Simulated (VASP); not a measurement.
# Ga2Cu (P4/mmm) in VASP: a series of runs

Runs on Ga2Cu. Level: PBEsol. Tasks: single point.

Program: VASP 6.6.1. These are calculated values, not measurements. Logs are shortened: lines on timing, memory, paths and dates and some standing lists are left out, and cuts for length are marked.

### Step 1. The structure

It takes space group P4/mmm (No. 123, tetragonal). Conventional cell: a = 2.830 Å, b = 2.830 Å, c = 5.839 Å, α = 90.00°, β = 90.00°, γ = 90.00°. Ga (site symmetry 4mm) is surrounded by 1 Ga at 2.39 Å and 4 Cu at 2.64 Å. Cu (site symmetry 4/mmm) has 8 Ga at 2.64 Å and 4 Cu at 2.83 Å as nearest neighbours.

### Step 2. Single point, PBEsol

INCAR

```
SYSTEM = Ga2Cu
PREC = Accurate ; ENCUT = 520
EDIFF = 1E-6 ; ISMEAR = -1
SIGMA = 0.01 ; LREAL = .FALSE.
LASPH = .TRUE. ; NELM = 100
ALGO = Normal ; ISIF = 2
LWAVE = .FALSE. ; LCHARG = .TRUE.
GGA = PS ; LELF = .TRUE.
LVHAR = .TRUE. ; NBANDS = 26
```

KPOINTS

```
regular mesh
0
G
  8 8 4
  0 0 0
```

POSCAR

```
Ga2Cu
1.0
    2.8300000000      0.0000000000      0.0000000000
    0.0000000000      2.8300000000      0.0000000000
    0.0000000000      0.0000000000      5.8390000000
Ga Cu
2 1
Direct
    0.5000000000      0.5000000000      0.2950000000
    0.5000000000      0.5000000000      0.7050000000
    0.0000000000      0.0000000000      0.0000000000
```

Potentials or basis: VASP PAW PBE potentials, release 64 (Ga_d, Cu).

Command:

```
cat potpaw_PBE.64/Ga_d/POTCAR potpaw_PBE.64/Cu/POTCAR > POTCAR
mpirun -np 1 vasp_std > vasp.out
```

OUTCAR:

```text
SYSTEM = Ga2Cu
   PREC = Accurate
   ENCUT = 520
   EDIFF = 1E-6
   ISMEAR = -1
   LREAL = .FALSE.
   LASPH = .TRUE.
   NELM = 100
   ISIF = 2
   GGA = PS

 ion  position               nearest neighbor table
   1  0.500  0.500  0.295-   2 2.39   3 2.64   3 2.64   3 2.64   3 2.64
   2  0.500  0.500  0.705-   1 2.39   3 2.64   3 2.64   3 2.64   3 2.64
   3  0.000  0.000  0.000-   1 2.64   2 2.64   1 2.64   2 2.64   1 2.64   2 2.64   1 2.64   2 2.64

  LATTYP: Found a simple tetragonal cell.
 ALAT       =     2.8300000000
 C/A-ratio  =     2.0632508834

  Lattice vectors:

 A1 = (   2.8300000000,   0.0000000000,   0.0000000000)
 A2 = (   0.0000000000,   2.8300000000,   0.0000000000)
 A3 = (   0.0000000000,   0.0000000000,   5.8390000000)

Analysis of symmetry for initial positions (statically):
=====================================================================
 Subroutine PRICEL returns:
 Original cell was already a primitive cell.

 Routine SETGRP: Setting up the symmetry group for a
 simple tetragonal supercell.

 Subroutine GETGRP returns: Found 16 space group operations
 (whereof 16 operations were pure point group operations)
 out of a pool of 16 trial point group operations.

The static configuration has the point symmetry D_4h.

Analysis of symmetry for dynamics (positions and initial velocities):
=====================================================================
 Subroutine PRICEL returns:
 Original cell was already a primitive cell.

 Routine SETGRP: Setting up the symmetry group for a
 simple tetragonal supercell.

 Subroutine GETGRP returns: Found 16 space group operations
 (whereof 16 operations were pure point group operations)
 out of a pool of 16 trial point group operations.

The dynamic configuration has the point symmetry D_4h.

 Subroutine INISYM returns: Found 16 space group operations
 (whereof 16 operations are pure point group operations),
 and found     1 'primitive' translations

----------------------------------------------------------------------------------------

                                     Primitive cell

  volume of cell :      46.7640

  direct lattice vectors                    reciprocal lattice vectors
     2.830000000  0.000000000  0.000000000     0.353356890  0.000000000  0.000000000
     0.000000000  2.830000000  0.000000000     0.000000000  0.353356890  0.000000000
     0.000000000  0.000000000  5.839000000     0.000000000  0.000000000  0.171262202

  length of vectors
     2.830000000  2.830000000  5.839000000     0.353356890  0.353356890  0.171262202

  position of ions in fractional coordinates (direct lattice)
     0.500000000  0.500000000  0.295000000
     0.500000000  0.500000000  0.705000000
     0.000000000  0.000000000  0.000000000

  ion indices of the primitive-cell ions
   primitive index   ion index
                 1           1
                 2           2
                 3           3

----------------------------------------------------------------------------------------

 KPOINTS: regular mesh

Automatic generation of k-mesh.
 Grid dimensions read from file:
 generate k-points for:    8    8    4

 Generating k-lattice:

  Cartesian coordinates                     Fractional coordinates (reciprocal lattice)
     0.044169611  0.000000000  0.000000000     0.125000000  0.000000000  0.000000000
     0.000000000  0.044169611  0.000000000     0.000000000  0.125000000  0.000000000
     0.000000000  0.000000000  0.042815551     0.000000000  0.000000000  0.250000000

  Length of vectors
     0.044169611  0.044169611  0.042815551

  Shift w.r.t. Gamma in fractional coordinates (k-lattice)
     0.000000000  0.000000000  0.000000000

 Subroutine IBZKPT returns following result:
 ===========================================

 Found     45 irreducible k-points:

 Following reciprocal coordinates:
            Coordinates               Weight
  0.000000  0.000000  0.000000      1.000000
  0.125000  0.000000  0.000000      4.000000
  0.250000  0.000000  0.000000      4.000000
  0.375000  0.000000  0.000000      4.000000
  0.500000  0.000000  0.000000      2.000000
  0.125000  0.125000  0.000000      4.000000
[... 16 lines left out ...]
  0.375000  0.125000  0.250000     16.000000
  0.500000  0.125000  0.250000      8.000000
 [... further k-points ...]
   k-points           NKPTS =     45   k-points in BZ     NKDIM =     45   number of bands    NBANDS=     26
   number of dos      NEDOS =    301   number of ions     NIONS =      3
   total plane-waves  NPLWV =  27648
   dimension x,y,z NGX =    24 NGY =   24 NGZ =   48
   dimension x,y,z NGXF=    48 NGYF=   48 NGZF=   96
   ions per type =               2   1
   NGX,Y,Z   is equivalent  to a cutoff of  14.10, 14.10, 13.67 a.u.
   NGXF,Y,Z  is equivalent  to a cutoff of  28.20, 28.20, 27.33 a.u.
 SYSTEM =  Ga2Cu
   PREC   = accura    normal or accurate (medium, high low for compatibility)
   ISTART =      0    job   : 0-new  1-cont  2-samecut
   ICHARG =      2    charge: 1-file 2-atom 10-const
   ISPIN  =      1    spin polarized calculation?
   LNONCOLLINEAR =      F non collinear calculations
   LSORBIT =      F    spin-orbit coupling
   LASPH  =      T    aspherical Exc in radial PAW
   ENCUT  =  520.0 eV  38.22 Ry    6.18 a.u.   5.26  5.26 10.86*2*pi/ulx,y,z
   NELM   =    100;   NELMIN=  2; NELMDL= -5     # of ELM steps
   EDIFF  = 0.1E-05   stopping-criterion for ELM
   LREAL  =      F    real-space projection
[... 7 lines left out ...]
   TEBEG  =    0.0;   TEEND  =   0.0 temperature during run
   PSTRESS=    0.0 pullay stress
   NELECT =      37.0000    total number of electrons
   NUPDOWN=      -1.0000    fix difference up-down
   EMIN   =  10.00;   EMAX   =-10.00  energy-range for DOS
   EFERMI =   0.00;   METHOD = LEGACY
   ISMEAR =    -1;   SIGMA  =   0.01  broadening in eV -4-tet -1-fermi 0-gaus
   EFERMI_NEDOS =   21; number of points for ismear=-14 and -15
   IALGO  =     38    algorithm
   IMIX   =      4    mixing-type and parameters
     AMIX     =   0.40;   BMIX     =  1.00
     AMIX_MAG =   1.60;   BMIX_MAG =  1.00
  volume/ion in A,a.u.               =      15.59       105.19
  Fermi-wavevector in a.u.,A,eV,Ry     =   1.514159  2.861347 31.193791  2.292679
  Thomas-Fermi vector in A             =   2.623854
   LORBIT       =      0    0 simple, 1 ext, 2 COOP (PROOUT), +10 PAW based schemes
   GGA     = PS    functional components
   LHFCALC =     F    Hartree Fock is set to
   AEXX    =    0.0000 exact exchange contribution
   IVDW    =     0    specifies the selected vdW correction
   LEPSILON=     F    determine dielectric tensor
   LRPA    =     F    only Hartree local field effects (RPA)
 non-spin polarized calculation
  energy-cutoff  :      520.00
  volume of cell :       46.76
 maximum number of plane-waves:      1288
 NGX is ok and might be reduce to    24
   NGX = 11   NGY = 11   NGZ = 21

 number of electron      37.0000001 magnetization

 Free energy of the ion-electron system (eV)
  ---------------------------------------------------
  ext. energy  EPLUGINS =         0.00000000
  ---------------------------------------------------
  free energy    TOTEN  =       -11.24850441 eV

  energy without entropy =      -11.24738498  energy(sigma->0) =      -11.24794469

 E-fermi :   6.6238     XC(G=0): -11.8391

 val. band max:        6.6227933825   @ k =   0.3750   0.2500   0.2500
 cond. band min:       6.6559356343   @ k =   0.5000   0.3750   0.2500
 fundamental gap:      0.0331422518
 Fermi energy:         6.6238376648

 k-point     1 :       0.0000    0.0000    0.0000
  band No.  band energies     occupation
      1      -8.7929      2.00000
      2      -8.7127      2.00000
      3      -8.6553      2.00000
      4      -8.4581      2.00000
      5      -8.4581      2.00000
      6      -8.3420      2.00000
[... 18 lines left out ...]
     25      17.0450      0.00000
     26      18.0892      0.00000

 k-point     2 :       0.1250    0.0000    0.0000
  band No.  band energies     occupation
      1      -8.7827      2.00000
      2      -8.6795      2.00000
      3      -8.6272      2.00000
      4      -8.4914      2.00000
      5      -8.4562      2.00000
      6      -8.3351      2.00000
[... 18 lines left out ...]
     25      17.3043      0.00000
     26      17.7137      0.00000

 k-point     3 :       0.2500    0.0000    0.0000
  band No.  band energies     occupation
      1      -8.7651      2.00000
      2      -8.5965      2.00000
      3      -8.5731      2.00000
      4      -8.5688      2.00000
      5      -8.4515      2.00000
      6      -8.3749      2.00000
[... 18 lines left out ...]
     25      18.0382      0.00000
     26      18.3650      0.00000

 k-point     4 :       0.3750    0.0000    0.0000
  band No.  band energies     occupation
      1      -8.7505      2.00000
      2      -8.6436      2.00000
      3      -8.5347      2.00000
      4      -8.5145      2.00000
      5      -8.4468      2.00000
      6      -8.4144      2.00000
[... 18 lines left out ...]
     25      19.0428      0.00000
     26      19.4396      0.00000
[... 496 lines left out ...]
      1      -8.7287      2.00000
      2      -8.5622      2.00000
      3      -8.5523      2.00000
      4      -8.5324      2.00000
      5      -8.4742      2.00000
      6      -8.3997      2.00000
[... 18 lines left out ...]
     25      18.6968      0.00000
     26      20.3229      0.00000

 k-point    23 :       0.3750    0.1250    0.2500
  band No.  band energies     occupation
      1      -8.7141      2.00000
      2      -8.6219      2.00000
      3      -8.4872      2.00000
      4      -8.4784      2.00000
      5      -8.4639      2.00000
      6      -8.4446      2.00000
[... 18 lines left out ...]
     25      17.6417      0.00000
     26      18.6633      0.00000

 k-point    24 :       0.5000    0.1250    0.2500
  band No.  band energies     occupation
      1      -8.7083      2.00000
      2      -8.6497      2.00000
      3      -8.4723      2.00000
      4      -8.4664      2.00000
      5      -8.4631      2.00000
      6      -8.4380      2.00000
[... 18 lines left out ...]
     25      16.4774      0.00000
     26      17.0537      0.00000

 [... further k-points ...]

------------------------ aborting loop because EDIFF is reached ----------------------------------------

  FORCE on cell =-STRESS in cart. coord.  units (eV):
  Direction    XX          YY          ZZ          XY          YZ          ZX
  --------------------------------------------------------------------------------------
  -------------------------------------------------------------------------------------
  Total       -1.5571279     -1.5571279     -0.2145601      0.0000000      0.0000000     -0.0000000
  in kB      -53.3486606    -53.3486606     -7.3510308      0.0000000      0.0000000     -0.0000000
  external PRESSURE =     -38.0161173 kB  Pullay stress =       0.0000000 kB

 VOLUME and BASIS-vectors are now :
 -----------------------------------------------------------------------------
  energy-cutoff  :      520.00
  volume of cell :       46.76
      direct lattice vectors                 reciprocal lattice vectors
     2.830000000  0.000000000  0.000000000     0.353356890  0.000000000  0.000000000
     0.000000000  2.830000000  0.000000000     0.000000000  0.353356890  0.000000000
     0.000000000  0.000000000  5.839000000     0.000000000  0.000000000  0.171262202

 POSITION                                       TOTAL-FORCE (eV/Angst)
 -----------------------------------------------------------------------------------
      1.41500      1.41500      1.72251         0.000000     -0.000000     -1.117521
      1.41500      1.41500      4.11649        -0.000000      0.000000      1.117521
      0.00000      0.00000      0.00000         0.000000      0.000000      0.000000
 -----------------------------------------------------------------------------------
    total drift:                                0.000000     -0.000000      0.000000

  FREE ENERGIE OF THE ION-ELECTRON SYSTEM (eV)
  ---------------------------------------------------
  free  energy   TOTEN  =       -11.2485044078 eV

  energy  without entropy=      -11.2473849805  energy(sigma->0) =      -11.24794469
```

Wall time 26 s (1 thread of Intel Xeon Platinum 8488C (Sapphire Rapids), shared host); peak memory 0.19 GiB.

What came out:

* Free energy: -11.2485 eV
* Pressure: -3.8 GPa
* Largest force: 1.118 eV/Å
* Band gap on the k mesh: none (metal or under the smearing width)

Forces in eV/Å, atoms in the order of the input:
```
Ga   0.000  0.000 -1.118
Ga   0.000  0.000  1.118
Cu   0.000  0.000  0.000
```

Stress tensor (GPa, compression positive):
```
-5.33  0.00  0.00
 0.00 -5.33  0.00
 0.00  0.00 -0.74
```

Levels at points of the mesh, in eV from the Fermi level:
```tsv
k point	band 15	band 16	band 17	band 18	band 19	band 20	band 21	band 22
(0.00, 0.00, 0.00)	-3.42	-3.37	-3.37	-3.03	6.14	6.43	6.43	8.71
(0.50, 0.00, 0.00)	-3.44	-3.27	-2.55	-2.48	-2.29	-0.98	1.66	10.21
(0.50, 0.50, 0.00)	-2.69	-2.25	-2.22	-2.22	1.19	2.23	2.40	2.40
(0.00, 0.00, 0.50)	-3.38	-3.38	-3.03	-1.75	0.79	7.75	7.75	7.80
(0.50, 0.00, 0.50)	-3.84	-3.65	-3.44	-3.27	-2.07	3.14	3.87	5.70
(0.50, 0.50, 0.50)	-2.69	-2.69	-1.00	-1.00	-0.11	-0.11	0.85	2.85
```

Caveat: the PAW data sets were made with another functional, which shifts forces and pressure a little.

(Continued in part 2 of 2.)
